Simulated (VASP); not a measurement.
# BeCo (Pm-3m) in VASP: further runs

One crystal, BeCo, is run at these levels: LDA; tasks: single point.

Program: VASP 6.6.1. These are calculated values, not measurements. Logs are shortened: lines on timing, memory, paths and dates and some standing lists are left out, and cuts for length are marked.

## (1) Starting point

Symmetry: Pm-3m, No. 221, cubic system. The conventional cell has a = 2.572 Å, b = 2.572 Å, c = 2.572 Å, α = 90.00°, β = 90.00°, γ = 90.00°. Be (site symmetry m-3m) has 8 Co at 2.23 Å as nearest neighbours. Around Co (site symmetry m-3m) lie 8 Be at 2.23 Å.

The cell comes from a database or a generator and needn't be the stable form of this composition.

## (2) Single point, LDA, collinear spin, typed start (z stretched by -2 % at fixed volume)

Contents of INCAR:

```
PREC     = Accurate       # precision mode
ENCUT    = 520            # plane-wave cutoff, eV
EDIFF    = 1E-7           # SCF threshold, eV
ISMEAR   = -1             # smearing method
SIGMA    = 0.03           # smearing width, eV
LREAL    = False          # projectors in reciprocal space
LASPH    = True           # aspherical terms in the spheres
NELM     = 150            # most SCF steps
ALGO     = Normal         # electronic algorithm
ISIF     = 2              # what is computed and relaxed
LWAVE    = False          # write WAVECAR
LCHARG   = True           # write CHGCAR
ISPIN    = 2              # spin polarisation
MAGMOM   = 0 -2           # initial moments
LORBIT   = 11             # projections on sites
LMAXMIX  = 4              # l up to which the mixer works
GGA      = CA             # functional
LELF     = True           # ELF
LVHAR    = True         
NBANDS   = 16             # bands
```

Contents of KPOINTS:

```
Automatic mesh
0
Gamma
  13 13 13
```

Contents of POSCAR:

```
BeCo
1.0
    2.5978631502      0.0000000000      0.0000000000
    0.0000000000      2.5978631502      0.0000000000
    0.0000000000      0.0000000000      2.5203182438
Be Co
1 1
Direct
    0.0000000000      0.0000000000      0.0000000000
    0.5000000000      0.5000000000      0.5000000000
```

Potentials or basis: VASP PAW LDA potentials, release 64 (Be, Co).

Started as:

```bash
$ cat potpaw_LDA.64/Be/POTCAR potpaw_LDA.64/Co/POTCAR > POTCAR
$ mpirun -np 1 vasp_std > vasp.out
```

OUTCAR:

```text
PREC = Accurate
   ENCUT = 520
   EDIFF = 1E-7
   ISMEAR = -1
   LREAL = False
   LASPH = True
   NELM = 150
   ISIF = 2
   ISPIN = 2
   LORBIT = 11
   GGA = CA

 ion  position               nearest neighbor table
   1  0.000  0.000  0.000-   2 2.23   2 2.23   2 2.23   2 2.23   2 2.23   2 2.23   2 2.23   2 2.23

   2  0.500  0.500  0.500-   1 2.23   1 2.23   1 2.23   1 2.23   1 2.23   1 2.23   1 2.23   1 2.23

  LATTYP: Found a simple tetragonal cell.
 ALAT       =     2.5978631502
 C/A-ratio  =     0.9701505037

  Lattice vectors:

 A1 = (   2.5978631502,   0.0000000000,   0.0000000000)
 A2 = (   0.0000000000,   2.5978631502,   0.0000000000)
 A3 = (   0.0000000000,   0.0000000000,   2.5203182438)

Analysis of symmetry for initial positions (statically):
=====================================================================
 Subroutine PRICEL returns:
 Original cell was already a primitive cell.

 Routine SETGRP: Setting up the symmetry group for a
 simple tetragonal supercell.

 Subroutine GETGRP returns: Found 16 space group operations
 (whereof 16 operations were pure point group operations)
 out of a pool of 16 trial point group operations.

The static configuration has the point symmetry D_4h.

Analysis of symmetry for dynamics (positions and initial velocities):
=====================================================================
 Subroutine PRICEL returns:
 Original cell was already a primitive cell.

 Routine SETGRP: Setting up the symmetry group for a
 simple tetragonal supercell.

 Subroutine GETGRP returns: Found 16 space group operations
 (whereof 16 operations were pure point group operations)
 out of a pool of 16 trial point group operations.

The dynamic configuration has the point symmetry D_4h.

Analysis of structural, dynamic, and magnetic symmetry:
=====================================================================
 Subroutine PRICEL returns:
 Original cell was already a primitive cell.

 Routine SETGRP: Setting up the symmetry group for a
 simple tetragonal supercell.

 Subroutine GETGRP returns: Found 16 space group operations
 (whereof 16 operations were pure point group operations)
 out of a pool of 16 trial point group operations.

The overall configuration has the point symmetry D_4h.

 Subroutine INISYM returns: Found 16 space group operations
 (whereof 16 operations are pure point group operations),
 and found     1 'primitive' translations

----------------------------------------------------------------------------------------

                                     Primitive cell

  volume of cell :      17.0094

  direct lattice vectors                    reciprocal lattice vectors
     2.597863150  0.000000000  0.000000000     0.384931747  0.000000000  0.000000000
     0.000000000  2.597863150  0.000000000     0.000000000  0.384931747  0.000000000
     0.000000000  0.000000000  2.520318244     0.000000000  0.000000000  0.396775289

  length of vectors
     2.597863150  2.597863150  2.520318244     0.384931747  0.384931747  0.396775289

  position of ions in fractional coordinates (direct lattice)
     0.000000000  0.000000000  0.000000000
     0.500000000  0.500000000  0.500000000

  ion indices of the primitive-cell ions
   primitive index   ion index
                 1           1
                 2           2

----------------------------------------------------------------------------------------

 KPOINTS: Automatic mesh

Automatic generation of k-mesh.
 Grid dimensions read from file:
 generate k-points for:   13   13   13

 Generating k-lattice:

  Cartesian coordinates                     Fractional coordinates (reciprocal lattice)
     0.029610134  0.000000000  0.000000000     0.076923077  0.000000000  0.000000000
     0.000000000  0.029610134  0.000000000     0.000000000  0.076923077  0.000000000
     0.000000000  0.000000000  0.030521176     0.000000000  0.000000000  0.076923077

  Length of vectors
     0.029610134  0.029610134  0.030521176

  Shift w.r.t. Gamma in fractional coordinates (k-lattice)
     0.000000000  0.000000000  0.000000000

 Subroutine IBZKPT returns following result:
 ===========================================

 Found    196 irreducible k-points:

 Following reciprocal coordinates:
            Coordinates               Weight
  0.000000  0.000000  0.000000      1.000000
  0.076923  0.000000  0.000000      4.000000
  0.153846  0.000000  0.000000      4.000000
  0.230769  0.000000  0.000000      4.000000
  0.307692  0.000000  0.000000      4.000000
  0.384615  0.000000  0.000000      4.000000
[... 16 lines left out ...]
  0.307692  0.307692  0.000000      4.000000
  0.384615  0.307692  0.000000      8.000000
 [... further k-points ...]
   k-points           NKPTS =    196   k-points in BZ     NKDIM =    196   number of bands    NBANDS=     16
   number of dos      NEDOS =    301   number of ions     NIONS =      2
   total plane-waves  NPLWV =   8000
[... 52 lines left out ...]

 number of electron      11.0000004 magnetization      -0.3648647

 Free energy of the ion-electron system (eV)
  ---------------------------------------------------
  ext. energy  EPLUGINS =         0.00000000
  ---------------------------------------------------
  free energy    TOTEN  =       -13.05176728 eV

  energy without entropy =      -13.04648902  energy(sigma->0) =      -13.04912815

 E-fermi :   8.9324     XC(G=0): -12.8933

 val. band max:        8.9320124579   @ k =   0.4615   0.3846   0.3077
 cond. band min:       8.9385940118   @ k =   0.3846   0.0769   0.1538
 fundamental gap:      0.0065815539
 Fermi energy:         8.9323913257

 spin component 1

 k-point     1 :       0.0000    0.0000    0.0000
  band No.  band energies     occupation
      1      -0.6308      1.00000
      2       6.2595      1.00000
      3       6.2863      1.00000
      4       9.0578      0.01508
      5       9.1780      0.00028
      6       9.1780      0.00028
[... 8 lines left out ...]
     15      39.3014      0.00000
     16      40.6450      0.00000

 k-point     2 :       0.0769    0.0000    0.0000
  band No.  band energies     occupation
      1      -0.5110      1.00000
      2       6.2774      1.00000
      3       6.3025      1.00000
      4       8.9624      0.26862
      5       9.0978      0.00401
      6       9.1834      0.00023
[... 8 lines left out ...]
     15      38.1511      0.00000
     16      39.3839      0.00000
[... 387 lines left out ...]
      5       8.4948      1.00000
      6       8.6916      0.99967
[... 8 lines left out ...]
     15      35.8086      0.00000
     16      36.5240      0.00000

 k-point    24 :       0.3846    0.3077    0.0000
  band No.  band energies     occupation
      1       3.6497      1.00000
      2       5.7424      1.00000
      3       7.0483      1.00000
      4       7.5947      1.00000
      5       8.4039      1.00000
      6       8.6823      0.99976
[... 8 lines left out ...]
     15      35.8871      0.00000
     16      38.8424      0.00000

 [... further k-points ...]

 spin component 2

 k-point     1 :       0.0000    0.0000    0.0000
  band No.  band energies     occupation
      1      -0.6556      1.00000
      2       6.0058      1.00000
      3       6.0282      1.00000
      4       8.6974      0.99960
      5       8.7751      0.99474
      6       8.7751      0.99474
[... 8 lines left out ...]
     15      39.2352      0.00000
     16      40.6206      0.00000

 k-point     2 :       0.0769    0.0000    0.0000
  band No.  band energies     occupation
      1      -0.5358      1.00000
      2       6.0251      1.00000
      3       6.0460      1.00000
      4       8.6074      0.99998
      5       8.6995      0.99958
      6       8.7804      0.99373
[... 8 lines left out ...]
     15      38.0909      0.00000
     16      39.3482      0.00000
[... 387 lines left out ...]
      5       8.1221      1.00000
      6       8.3047      1.00000
[... 8 lines left out ...]
     15      35.7390      0.00000
     16      36.5222      0.00000

 k-point    24 :       0.3846    0.3077    0.0000
  band No.  band energies     occupation
      1       3.5965      1.00000
      2       5.5565      1.00000
      3       6.8715      1.00000
      4       7.3678      1.00000
      5       8.0317      1.00000
      6       8.2963      1.00000
[... 8 lines left out ...]
     15      35.8175      0.00000
     16      38.8446      0.00000

 [... further k-points ...]

------------------------ aborting loop because EDIFF is reached ----------------------------------------

  FORCE on cell =-STRESS in cart. coord.  units (eV):
  Direction    XX          YY          ZZ          XY          YZ          ZX
  --------------------------------------------------------------------------------------
  -------------------------------------------------------------------------------------
  Total       -1.0423269     -1.0423269     -0.4422574      0.0000000      0.0000000      0.0000000
  in kB      -98.1808083    -98.1808083    -41.6579379      0.0000000      0.0000000      0.0000000
  external PRESSURE =     -79.3398515 kB  Pullay stress =       0.0000000 kB

 VOLUME and BASIS-vectors are now :
 -----------------------------------------------------------------------------
  energy-cutoff  :      520.00
  volume of cell :       17.01
      direct lattice vectors                 reciprocal lattice vectors
     2.597863150  0.000000000  0.000000000     0.384931747  0.000000000  0.000000000
     0.000000000  2.597863150  0.000000000     0.000000000  0.384931747  0.000000000
     0.000000000  0.000000000  2.520318244     0.000000000  0.000000000  0.396775289

 POSITION                                       TOTAL-FORCE (eV/Angst)
 -----------------------------------------------------------------------------------
      0.00000      0.00000      0.00000         0.000000      0.000000      0.000000
      1.29893      1.29893      1.26016         0.000000      0.000000      0.000000
 -----------------------------------------------------------------------------------
    total drift:                               -0.000000      0.000000      0.000000

  FREE ENERGIE OF THE ION-ELECTRON SYSTEM (eV)
  ---------------------------------------------------
  free  energy   TOTEN  =       -13.0517672804 eV

  energy  without entropy=      -13.0464890169  energy(sigma->0) =      -13.04912815

 total charge

# of ion       s       p       d       tot
------------------------------------------
    1        0.460   0.745   0.000   1.205
    2        0.494   0.592   7.463   8.548
--------------------------------------------------
tot          0.954   1.336   7.463   9.754

 magnetization (x)

# of ion       s       p       d       tot
------------------------------------------
    1        0.004   0.013   0.000   0.017
    2       -0.000  -0.001  -0.379  -0.381
--------------------------------------------------
tot          0.003   0.012  -0.379  -0.364
```

Wall time 58 s (1 thread of AMD EPYC 9R45 (Zen 5), shared host); peak memory 0.15 GiB.

Results:

```yaml
Free_energy: -13.0518 eV
Pressure: -7.9 GPa
Band_gap_on_the_k_mesh: none (metal or under the smearing width)
Net_moment: -0.36 μB per cell
Site_moments: Be +0.02; Co -0.38 μB
Valence_electrons_inside_the_program's_atomic_spheres: Be 1.21; Co 8.55
```

## (3) Single point, LDA, collinear spin, typed start (atom 1 (Be) moved by [0.11547, 0.11547, 0.11547] A)

Contents of INCAR:

```
SYSTEM = BeCo
PREC = Accurate
ENCUT = 520
EDIFF = 1E-6
ISMEAR = -1
SIGMA = 0.03
LREAL = .False.
LASPH = .True.
NELM = 150
ALGO = Normal
ISIF = 2
LWAVE = .False.
LCHARG = .True.
ISPIN = 2
MAGMOM = 0 -2
LORBIT = 11
LMAXMIX = 4
GGA = CA
LELF = .True.
LVHAR = .True.
NBANDS = 16
```

Contents of KPOINTS:

```
regular mesh
0
Gamma
  13 13 13
  0 0 0
```

Contents of POSCAR:

```
BeCo
1.0
    2.5717533100      0.0000000000      0.0000000000
    0.0000000000      2.5717533100      0.0000000000
    0.0000000000      0.0000000000      2.5717533100
Be Co
1 1
Direct
    0.0448993298      0.0448993298      0.0448993298
    0.5000000000      0.5000000000      0.5000000000
```

Potentials or basis: VASP PAW LDA potentials, release 64 (Be, Co).

Started as:

```bash
$ cat potpaw_LDA.64/Be/POTCAR potpaw_LDA.64/Co/POTCAR > POTCAR
$ mpirun -np 1 vasp_std > vasp.out
```

Run time: 63 s. Hardware: 1 thread of AMD EPYC 9R45 (Zen 5), shared host; peak memory 0.17 GiB.

Results (log left out):

| Item | Value |
| --- | --- |
| Free energy | -12.8960 eV |
| Pressure | -4.3 GPa |
| Largest force | 1.670 eV/Å |
| Band gap on the k mesh | none (metal or under the smearing width) |
| Net moment | -0.37 μB per cell |
| Site moments | Be +0.02; Co -0.38 μB |
| Valence electrons inside the program's atomic spheres | Be 1.23; Co 8.57 |

Forces in eV/Å, atoms in the order of the input:
```
Be  -0.964 -0.964 -0.964
Co   0.964  0.964  0.964
```

Stress tensor (GPa, compression positive):
```
-4.31  2.46  2.46
 2.46 -4.31  2.46
 2.46  2.46 -4.31
```

Levels at points of the mesh, in eV from the Fermi level:
Spin up:
| k point | band 1 | band 2 | band 3 | band 4 | band 5 | band 6 | band 7 | band 8 | band 9 | band 10 |
| --- | --- | --- | --- | --- | --- | --- | --- | --- | --- | --- |
| (0.00, 0.00, 0.00) | -9.52 | -2.70 | -2.70 | 0.14 | 0.21 | 0.21 | 7.98 | 8.00 | 8.00 | 15.62 |
Spin down:
```tsv
k point	band 3	band 4	band 5	band 6	band 7	band 8	band 9	band 10
(0.00, 0.00, 0.00)	-2.95	-0.22	-0.18	-0.18	7.97	7.99	7.99	15.53
```

Caveat: forces of over 1 eV/Å show positions far from the minimum, so gaps and moduli don't describe the material at rest.

## (4) Single point, LDA, collinear spin, typed start

Contents of INCAR:

```
SYSTEM = BeCo
  PREC = Accurate
  ENCUT = 520
  EDIFF = 1E-6
  ISMEAR = -1
  SIGMA = 0.03
  LREAL = .False.
  LASPH = .True.
  NELM = 150
  ALGO = Fast
  ISIF = 2
  LWAVE = .False.
  LCHARG = .True.
  ISPIN = 2
  MAGMOM = 0 -2
  LORBIT = 11
  LMAXMIX = 4
  LELF = .True.
  LVHAR = .True.
  NBANDS = 16
```

Contents of KPOINTS:

```
Automatic mesh
0
Gamma
  13 13 13
  0 0 0
```

POSCAR: that of step 3 with these lines changed.

```diff
@@ -8,3 +8,3 @@
 Direct
-    0.0448993298      0.0448993298      0.0448993298
+    0.0000000000      0.0000000000      0.0000000000
     0.5000000000      0.5000000000      0.5000000000
```

Started as:

```bash
$ cat potpaw_LDA.64/Be/POTCAR potpaw_LDA.64/Co/POTCAR > POTCAR
$ mpirun -np 1 vasp_std > vasp.out
```

Run time: 25 s. Hardware: 1 thread of AMD EPYC 9R45 (Zen 5), shared host; peak memory 0.11 GiB.

The run converged. Its results:

- Free energy: -13.0577 eV
- Pressure: -8.3 GPa
- Band gap on the k mesh: none (metal or under the smearing width)
- Net moment: -0.36 μB per cell
- Site moments: Be +0.02; Co -0.38 μB
- Valence electrons inside the program's atomic spheres: Be 1.21; Co 8.55

Levels at points of the mesh, in eV from the Fermi level:
Spin up:
```csv
k point,band 2,band 3,band 4,band 5,band 6,band 7,band 8,band 9
"(0.00, 0.00, 0.00)",-2.65,-2.65,0.20,0.20,0.20,7.82,7.82,7.82
```
Spin down:
```
           k point  band 4  band 5  band 6  band 7  band 8  band 9
(0.00, 0.00, 0.00)   -0.18   -0.18   -0.18    7.82    7.82    7.82
```

## (5) Single point, LDA, collinear spin, typed start (volume scaled by 0.9405)

Contents of INCAR:

```
  ALGO = Normal
  EDIFF = 1E-6
  ENCUT = 520
  ISIF = 2
  ISMEAR = -1
  ISPIN = 2
  LASPH = True
  LCHARG = True
  LELF = True
  LMAXMIX = 4
  LORBIT = 11
  LREAL = False
  LVHAR = True
  LWAVE = False
  MAGMOM = 0 -2
  NBANDS = 16
  NELM = 150
  PREC = Accurate
  SIGMA = 0.03
```

Contents of KPOINTS:

```
k-points
0
Gamma
  13 13 13
```

Contents of POSCAR:

```
BeCo
1.0
    2.5197004146      0.0000000000      0.0000000000
    0.0000000000      2.5197004146      0.0000000000
    0.0000000000      0.0000000000      2.5197004146
Be Co
1 1
Direct
    0.0000000000      0.0000000000      0.0000000000
    0.5000000000      0.5000000000      0.5000000000
```

Started as:

```bash
$ cat potpaw_LDA.64/Be/POTCAR potpaw_LDA.64/Co/POTCAR > POTCAR
$ mpirun -np 1 vasp_std > vasp.out
```

It took 23 s on 1 thread of AMD EPYC 9R45 (Zen 5), shared host; peak memory 0.11 GiB.

Results (log left out):

- Free energy: -13.0678 eV
- Pressure: 5.6 GPa
- Band gap on the k mesh: none (metal or under the smearing width)
- Net moment: -0.33 μB per cell
- Site moments: Be +0.01; Co -0.34 μB
- Valence electrons inside the program's atomic spheres: Be 1.29; Co 8.68

Levels at points of the mesh, in eV from the Fermi level:
Spin up:
| k point | band 3 | band 4 | band 5 | band 6 | band 7 | band 8 |
| --- | --- | --- | --- | --- | --- | --- |
| (0.00, 0.00, 0.00) | -2.91 | 0.21 | 0.21 | 0.21 | 8.14 | 8.14 |
Spin down:
| k point | band 3 | band 4 | band 5 | band 6 | band 7 | band 8 | band 9 | band 10 |
| --- | --- | --- | --- | --- | --- | --- | --- | --- |
| (0.00, 0.00, 0.00) | -3.13 | -0.14 | -0.14 | -0.14 | 8.13 | 8.13 | 8.13 | 16.28 |

## (6) Summary

```tsv
cell	gap on the mesh (eV)	pressure (GPa)	moment (μB)
z stretched by -2 % at fixed volume	none	-7.9	0.36
atom 1 (Be) moved by [0.11547, 0.11547, 0.11547] A	none	-4.3	0.37
as given	none	-8.3	0.36
volume scaled by 0.9405	none	5.6	0.33
```

Alike in all rows: task single point; level LDA; potentials or basis VASP PAW LDA potentials, release 64 (Be, Co); spin collinear, typed start; k mesh 13 × 13 × 13; cutoff (eV) 520; smearing fermi-dirac 0.03 eV.

Caveats: forces of over 1 eV/Å show positions far from the minimum, so gaps and moduli don't describe the material at rest (some runs).

Total energies depend on the potentials used, so only differences within one code and one set of settings carry meaning.
